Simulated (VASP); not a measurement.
# YSb (Fm-3m) in VASP: a series of runs

Aim: see how the results for YSb move with the level of theory and the settings. Levels: BLYP+D3(BJ), PBE+D3(BJ). Tasks: single point, relaxation of cell and atoms.

Everything below comes from runs of VASP 6.6.1. Logs are shortened: lines on timing, memory, paths and dates and some standing lists are left out, and cuts for length are marked.

**1. The cell of the first run**

It takes space group Fm-3m (No. 225, cubic). Conventional cell: a = 6.115 Å, b = 6.115 Å, c = 6.115 Å, α = 90.00°, β = 90.00°, γ = 90.00°. Y (site symmetry m-3m) has 6 Sb at 3.06 Å within 4.0 Å. Sb (site symmetry m-3m) has 6 Y at 3.06 Å within 4.0 Å.

**2. Single point, BLYP+D3(BJ)**

Input file INCAR:

```
PREC = Accurate ; ENCUT = 520
EDIFF = 1E-6 ; ISMEAR = 0
SIGMA = 0.1 ; LREAL = F
LASPH = T ; NELM = 80
ALGO = Normal ; ISIF = 2
LWAVE = F ; LCHARG = F
GGA = B5 ; ALDAX = 1.0
AGGAX = 1.0 ; AGGAC = 1.0
ALDAC = 0.0 ; IVDW = 12
VDW_S6 = 1.0 ; VDW_S8 = 2.6996
VDW_A1 = 0.4298 ; VDW_A2 = 4.2359
NBANDS = 15
```

Input file KPOINTS:

```
regular mesh
0
Gamma
  10 10 10
```

Input file POSCAR:

```
YSb
1.0
    0.0000000000      3.0575035334      3.0575035334
    3.0575035334      0.0000000000      3.0575035334
    3.0575035334      3.0575035334      0.0000000000
Y Sb
1 1
Direct
    0.5000000000      0.5000000000      0.5000000000
    0.0000000000      0.0000000000      0.0000000000
```

Potentials or basis: VASP PAW PBE potentials, release 64 (Y_sv, Sb).

On the command line:

```sh
$ cat potpaw_PBE.64/Y_sv/POTCAR potpaw_PBE.64/Sb/POTCAR > POTCAR
$ mpirun -np 1 vasp_std > vasp.out
```

OUTCAR:

```text
PREC = Accurate
   ENCUT = 520
   EDIFF = 1E-6
   ISMEAR = 0
   LREAL = F
   LASPH = T
   NELM = 80
   ISIF = 2
   GGA = B5
   IVDW = 12
 IVDW          = 12

 ion  position               nearest neighbor table
   1  0.500  0.500  0.500-   2 3.06   2 3.06   2 3.06   2 3.06   2 3.06   2 3.06
   2  0.000  0.000  0.000-   1 3.06   1 3.06   1 3.06   1 3.06   1 3.06   1 3.06

  LATTYP: Found a face centered cubic cell.
 ALAT       =     6.1150070668

  Lattice vectors:

 A1 = (   0.0000000000,   3.0575035334,   3.0575035334)
 A2 = (   3.0575035334,   0.0000000000,   3.0575035334)
 A3 = (   3.0575035334,   3.0575035334,   0.0000000000)

Analysis of symmetry for initial positions (statically):
=====================================================================
 Subroutine PRICEL returns:
 Original cell was already a primitive cell.

 Routine SETGRP: Setting up the symmetry group for a
 face centered cubic supercell.

 Subroutine GETGRP returns: Found 48 space group operations
 (whereof 48 operations were pure point group operations)
 out of a pool of 48 trial point group operations.

The static configuration has the point symmetry O_h .

Analysis of symmetry for dynamics (positions and initial velocities):
=====================================================================
 Subroutine PRICEL returns:
 Original cell was already a primitive cell.

 Routine SETGRP: Setting up the symmetry group for a
 face centered cubic supercell.

 Subroutine GETGRP returns: Found 48 space group operations
 (whereof 48 operations were pure point group operations)
 out of a pool of 48 trial point group operations.

The dynamic configuration has the point symmetry O_h .

 Subroutine INISYM returns: Found 48 space group operations
 (whereof 48 operations are pure point group operations),
 and found     1 'primitive' translations

----------------------------------------------------------------------------------------

                                     Primitive cell

  volume of cell :      57.1651

  direct lattice vectors                    reciprocal lattice vectors
     0.000000000  3.057503533  3.057503533    -0.163532109  0.163532109  0.163532109
     3.057503533  0.000000000  3.057503533     0.163532109 -0.163532109  0.163532109
     3.057503533  3.057503533  0.000000000     0.163532109  0.163532109 -0.163532109

  length of vectors
     4.323962964  4.323962964  4.323962964     0.283245921  0.283245921  0.283245921

  position of ions in fractional coordinates (direct lattice)
[... 90 lines left out ...]
   NELECT =      16.0000    total number of electrons
   NUPDOWN=      -1.0000    fix difference up-down
   EMIN   =  10.00;   EMAX   =-10.00  energy-range for DOS
   EFERMI =   0.00;   METHOD = LEGACY
   ISMEAR =     0;   SIGMA  =   0.10  broadening in eV -4-tet -1-fermi 0-gaus
   EFERMI_NEDOS =   21; number of points for ismear=-14 and -15
   IALGO  =     38    algorithm
   IMIX   =      4    mixing-type and parameters
     AMIX     =   0.40;   BMIX     =  1.00
     AMIX_MAG =   1.60;   BMIX_MAG =  1.00
  volume/ion in A,a.u.               =      28.58       192.88
  Fermi-wavevector in a.u.,A,eV,Ry     =   1.070873  2.023656 15.602731  1.146768
  Thomas-Fermi vector in A             =   2.206596
   LORBIT       =      0    0 simple, 1 ext, 2 COOP (PROOUT), +10 PAW based schemes
   GGA     = B5    functional components
   LHFCALC =     F    Hartree Fock is set to
   AEXX    =    0.0000 exact exchange contribution
   IVDW    =    12    specifies the selected vdW correction
   LEPSILON=     F    determine dielectric tensor
   LRPA    =     F    only Hartree local field effects (RPA)
 non-spin polarized calculation
 Gauss-broadening in eV      SIGMA  =   0.10
  energy-cutoff  :      520.00
  volume of cell :       57.17
 maximum number of plane-waves:      1572
   NGX = 17   NGY = 17   NGZ = 17

 number of electron      16.0000000 magnetization

 Free energy of the ion-electron system (eV)
  ---------------------------------------------------
  ext. energy  EPLUGINS =         0.00000000
  ---------------------------------------------------
  free energy    TOTEN  =       -11.21574125 eV

  energy without entropy =      -11.21368127  energy(sigma->0) =      -11.21471126

 E-fermi :   5.9933     XC(G=0):  -9.1926

 val. band max:        5.9474147503   @ k =   0.1000   0.0000   0.0000
 cond. band min:       6.0400905653   @ k =   0.1000   0.1000   0.0000
 fundamental gap:      0.0926758149
 Fermi energy:         5.9932735373

 k-point     1 :       0.0000    0.0000    0.0000
  band No.  band energies     occupation
      1     -36.9011      2.00000
      2     -16.9444      2.00000
      3     -16.9444      2.00000
      4     -16.9444      2.00000
      5      -4.0538      2.00000
      6       6.6652      0.00000
      7       6.6652      0.00000
      8       6.6652      0.00000
      9       7.0116      0.00000
     10       7.0116      0.00000
     11       7.0116      0.00000
     12       7.5828      0.00000
     13       7.5828      0.00000
     14      10.3738      0.00000
[... 401 lines left out ...]
      2     -17.0207      2.00000
      3     -16.9752      2.00000
      4     -16.9722      2.00000
      5      -2.9832      2.00000
      6       2.8979      2.00000
      7       4.6816      2.00000
      8       5.0587      2.00000
      9       6.2473      0.00033
     10       8.4637      0.00000
     11       9.3623      0.00000
     12       9.5628      0.00000
     13      10.4501      0.00000
     14      10.9133      0.00000
     15      14.7362      0.00000

 [... further k-points ...]

------------------------ aborting loop because EDIFF is reached ----------------------------------------

 Edisp (eV)   -2.14013

 E8    (eV) :    -1.6667

  FORCE on cell =-STRESS in cart. coord.  units (eV):
  Direction    XX          YY          ZZ          XY          YZ          ZX
  --------------------------------------------------------------------------------------
  -------------------------------------------------------------------------------------
  Total       0.08815     0.08815     0.08815     0.00000    -0.00000     0.00000
  in kB       2.47061     2.47061     2.47061     0.00000    -0.00000     0.00000
  external pressure =        2.47 kB  Pullay stress =        0.00 kB

 VOLUME and BASIS-vectors are now :
 -----------------------------------------------------------------------------
  energy-cutoff  :      520.00
  volume of cell :       57.17
      direct lattice vectors                 reciprocal lattice vectors
     0.000000000  3.057503533  3.057503533    -0.163532109  0.163532109  0.163532109
     3.057503533  0.000000000  3.057503533     0.163532109 -0.163532109  0.163532109
     3.057503533  3.057503533  0.000000000     0.163532109  0.163532109 -0.163532109

 POSITION                                       TOTAL-FORCE (eV/Angst)
 -----------------------------------------------------------------------------------
      3.05750      3.05750      3.05750        -0.000000      0.000000     -0.000000
      0.00000      0.00000      0.00000         0.000000     -0.000000      0.000000
 -----------------------------------------------------------------------------------
    total drift:                               -0.000000     -0.000000      0.000000

  FREE ENERGIE OF THE ION-ELECTRON SYSTEM (eV)
  ---------------------------------------------------
  free  energy   TOTEN  =       -13.3558707735 eV

  energy  without entropy=      -13.3538107957  energy(sigma->0) =      -13.35484078
```

OSZICAR:

```text
N       E                     dE             d eps       ncg     rms          rms(c)
DAV:   1     0.566950734983E+02    0.56695E+02   -0.70284E+03  1410   0.932E+02
DAV:   2    -0.795912464112E+01   -0.64654E+02   -0.61425E+02  1885   0.208E+02
DAV:   3    -0.119573188435E+02   -0.39982E+01   -0.39557E+01  2375   0.362E+01
DAV:   4    -0.120554541962E+02   -0.98135E-01   -0.98102E-01  1711   0.528E+00
DAV:   5    -0.120573761138E+02   -0.19219E-02   -0.19217E-02  2071   0.668E-01    0.259E+01
DAV:   6    -0.112603543571E+02    0.79702E+00   -0.96519E-01  1544   0.573E+00    0.187E+01
DAV:   7    -0.112427428458E+02    0.17612E-01   -0.58004E-01  2016   0.442E+00    0.428E+00
DAV:   8    -0.112181396001E+02    0.24603E-01   -0.15601E-01  1543   0.252E+00    0.501E-01
DAV:   9    -0.112156732926E+02    0.24663E-02   -0.13136E-02  1550   0.814E-01    0.254E-01
DAV:  10    -0.112156810473E+02   -0.77548E-05   -0.69576E-04  1907   0.203E-01    0.243E-01
DAV:  11    -0.112157445336E+02   -0.63486E-04   -0.19279E-04  1615   0.117E-01    0.142E-01
DAV:  12    -0.112157420321E+02    0.25015E-05   -0.77970E-06  2053   0.216E-02    0.428E-02
DAV:  13    -0.112157412491E+02    0.78300E-06   -0.41447E-06  2124   0.127E-02
   1 F= -.13355871E+02 E0= -.13354841E+02  d E =-.205998E-02
```

Wall time 50 s (1 thread of Intel Xeon 8259CL, shared host); peak memory 0.23 GiB.

Results:

- Free energy: -13.3559 eV
- Pressure: 0.2 GPa
- Band gap on the k mesh: zero (bands 8 and 9 overlap by 1.14 eV)
- Dispersion energy per atom: -1.070 eV

Levels at points of the mesh, in eV from the Fermi level:
```
           k point  band 4  band 5  band 6  band 7  band 8  band 9  band 10  band 11  band 12  band 13
(0.00, 0.00, 0.00)  -22.94  -10.05    0.67    0.67    0.67    1.02     1.02     1.02     1.59     1.59
(0.50, 0.00, 0.00)  -22.94   -8.53   -4.29   -1.95   -1.95    2.81     2.81     3.12     3.67     6.31
(0.50, 0.50, 0.00)  -22.98   -8.89   -2.90   -0.78   -0.78   -0.47     2.41     3.06     3.48     3.48
```

Caveat: the dispersion term is far too large for a dense solid, which distorts pressure and volume; the PAW data sets were made with another functional, which shifts forces and pressure a little; spin-orbit coupling is left out, which moves the levels of the heavy elements.

**3. Relaxation of cell and atoms, BLYP+D3(BJ)**

This run uses another cell than the first one, of 29.28 Å³/atom.

Input file INCAR:

```
SYSTEM = YSb
AGGAC = 1.0
AGGAX = 1.0
ALDAC = 0.0
ALDAX = 1.0
ALGO = Normal
EDIFF = 1E-6
EDIFFG = -0.005
ENCUT = 600
GGA = B5
IBRION = 2
ISIF = 3
ISMEAR = 0
IVDW = 12
LASPH = .True.
LCHARG = .False.
LREAL = .False.
LWAVE = .False.
NELM = 80
NSW = 80
PREC = Accurate
SIGMA = 0.1
VDW_A1 = 0.4298
VDW_A2 = 4.2359
VDW_S6 = 1.0
VDW_S8 = 2.6996
```

Input file KPOINTS:

```
k-points
0
Gamma
  10 10 10
  0 0 0
```

Input file POSCAR:

```
YSb
1.0
    0.0000000000      3.0822500000      3.0822500000
    3.0822500000      0.0000000000      3.0822500000
    3.0822500000      3.0822500000      0.0000000000
Y Sb
1 1
Direct
    0.5000000000      0.5000000000      0.5000000000
    0.0000000000      0.0000000000      0.0000000000
```

Potentials or basis: VASP PAW PBE potentials, release 64 (Y_sv, Sb).

On the command line:

```sh
$ cat potpaw_PBE.64/Y_sv/POTCAR potpaw_PBE.64/Sb/POTCAR > POTCAR
$ mpirun -np 1 vasp_std > vasp.out
```

Run time: 3.3 min. Hardware: 1 thread of Intel Xeon 8259CL, shared host; peak memory 0.27 GiB.

It converged, with:

* Free energy: -13.3560 eV
* Relaxed volume: 28.69 Å³/atom
* Relaxed cell: a = 4.330 Å, b = 4.330 Å, c = 4.330 Å, α = 60.00°, β = 60.00°, γ = 60.00°
* Space group after relaxing (to 0.1 Å): Fm-3m (No. 225)
* Energy gained by relaxing: 2.4 meV/atom
* Ionic steps: 3
* Pressure after relaxing: 0.0 GPa
* Band gap on the k mesh: zero (bands 8 and 9 overlap by 1.13 eV)
* Dispersion energy per atom: -1.066 eV

Step by step:
```
step  energy change (eV)  largest force (eV/Å)  pressure (GPa)  volume (Å³)
   1              0.0000                0.0000           -1.27        58.56
   2             -0.0026                0.0000            0.91        56.61
   3             -0.0048                0.0000            0.00        57.39
```

Final structure:
```
CELL_PARAMETERS angstrom
0.00000 3.06148 3.06148
3.06148 0.00000 3.06148
3.06148 3.06148 0.00000
ATOMIC_POSITIONS crystal
Y 0.50000 0.50000 0.50000
Sb 0.00000 0.00000 0.00000
```

Levels at points of the mesh, in eV from the Fermi level:
```csv
k point,band 4,band 5,band 6,band 7,band 8,band 9,band 10,band 11,band 12
"(0.00, 0.00, 0.00)",-22.95,-10.03,0.66,0.66,0.66,1.02,1.02,1.02,1.58
"(0.50, 0.00, 0.00)",-22.96,-8.52,-4.27,-1.95,-1.95,2.79,2.79,3.11,3.66
"(0.50, 0.50, 0.00)",-22.99,-8.88,-2.90,-0.78,-0.78,-0.46,2.40,3.04,3.46
```

Caveat: the dispersion term is far too large for a dense solid, which distorts pressure and volume; the PAW data sets were made with another functional, which shifts forces and pressure a little; spin-orbit coupling is left out, which moves the levels of the heavy elements.

(Continued in part 2 of 3.)

The gap in the log of VASP goes by the Fermi energy; the results here count the filled bands.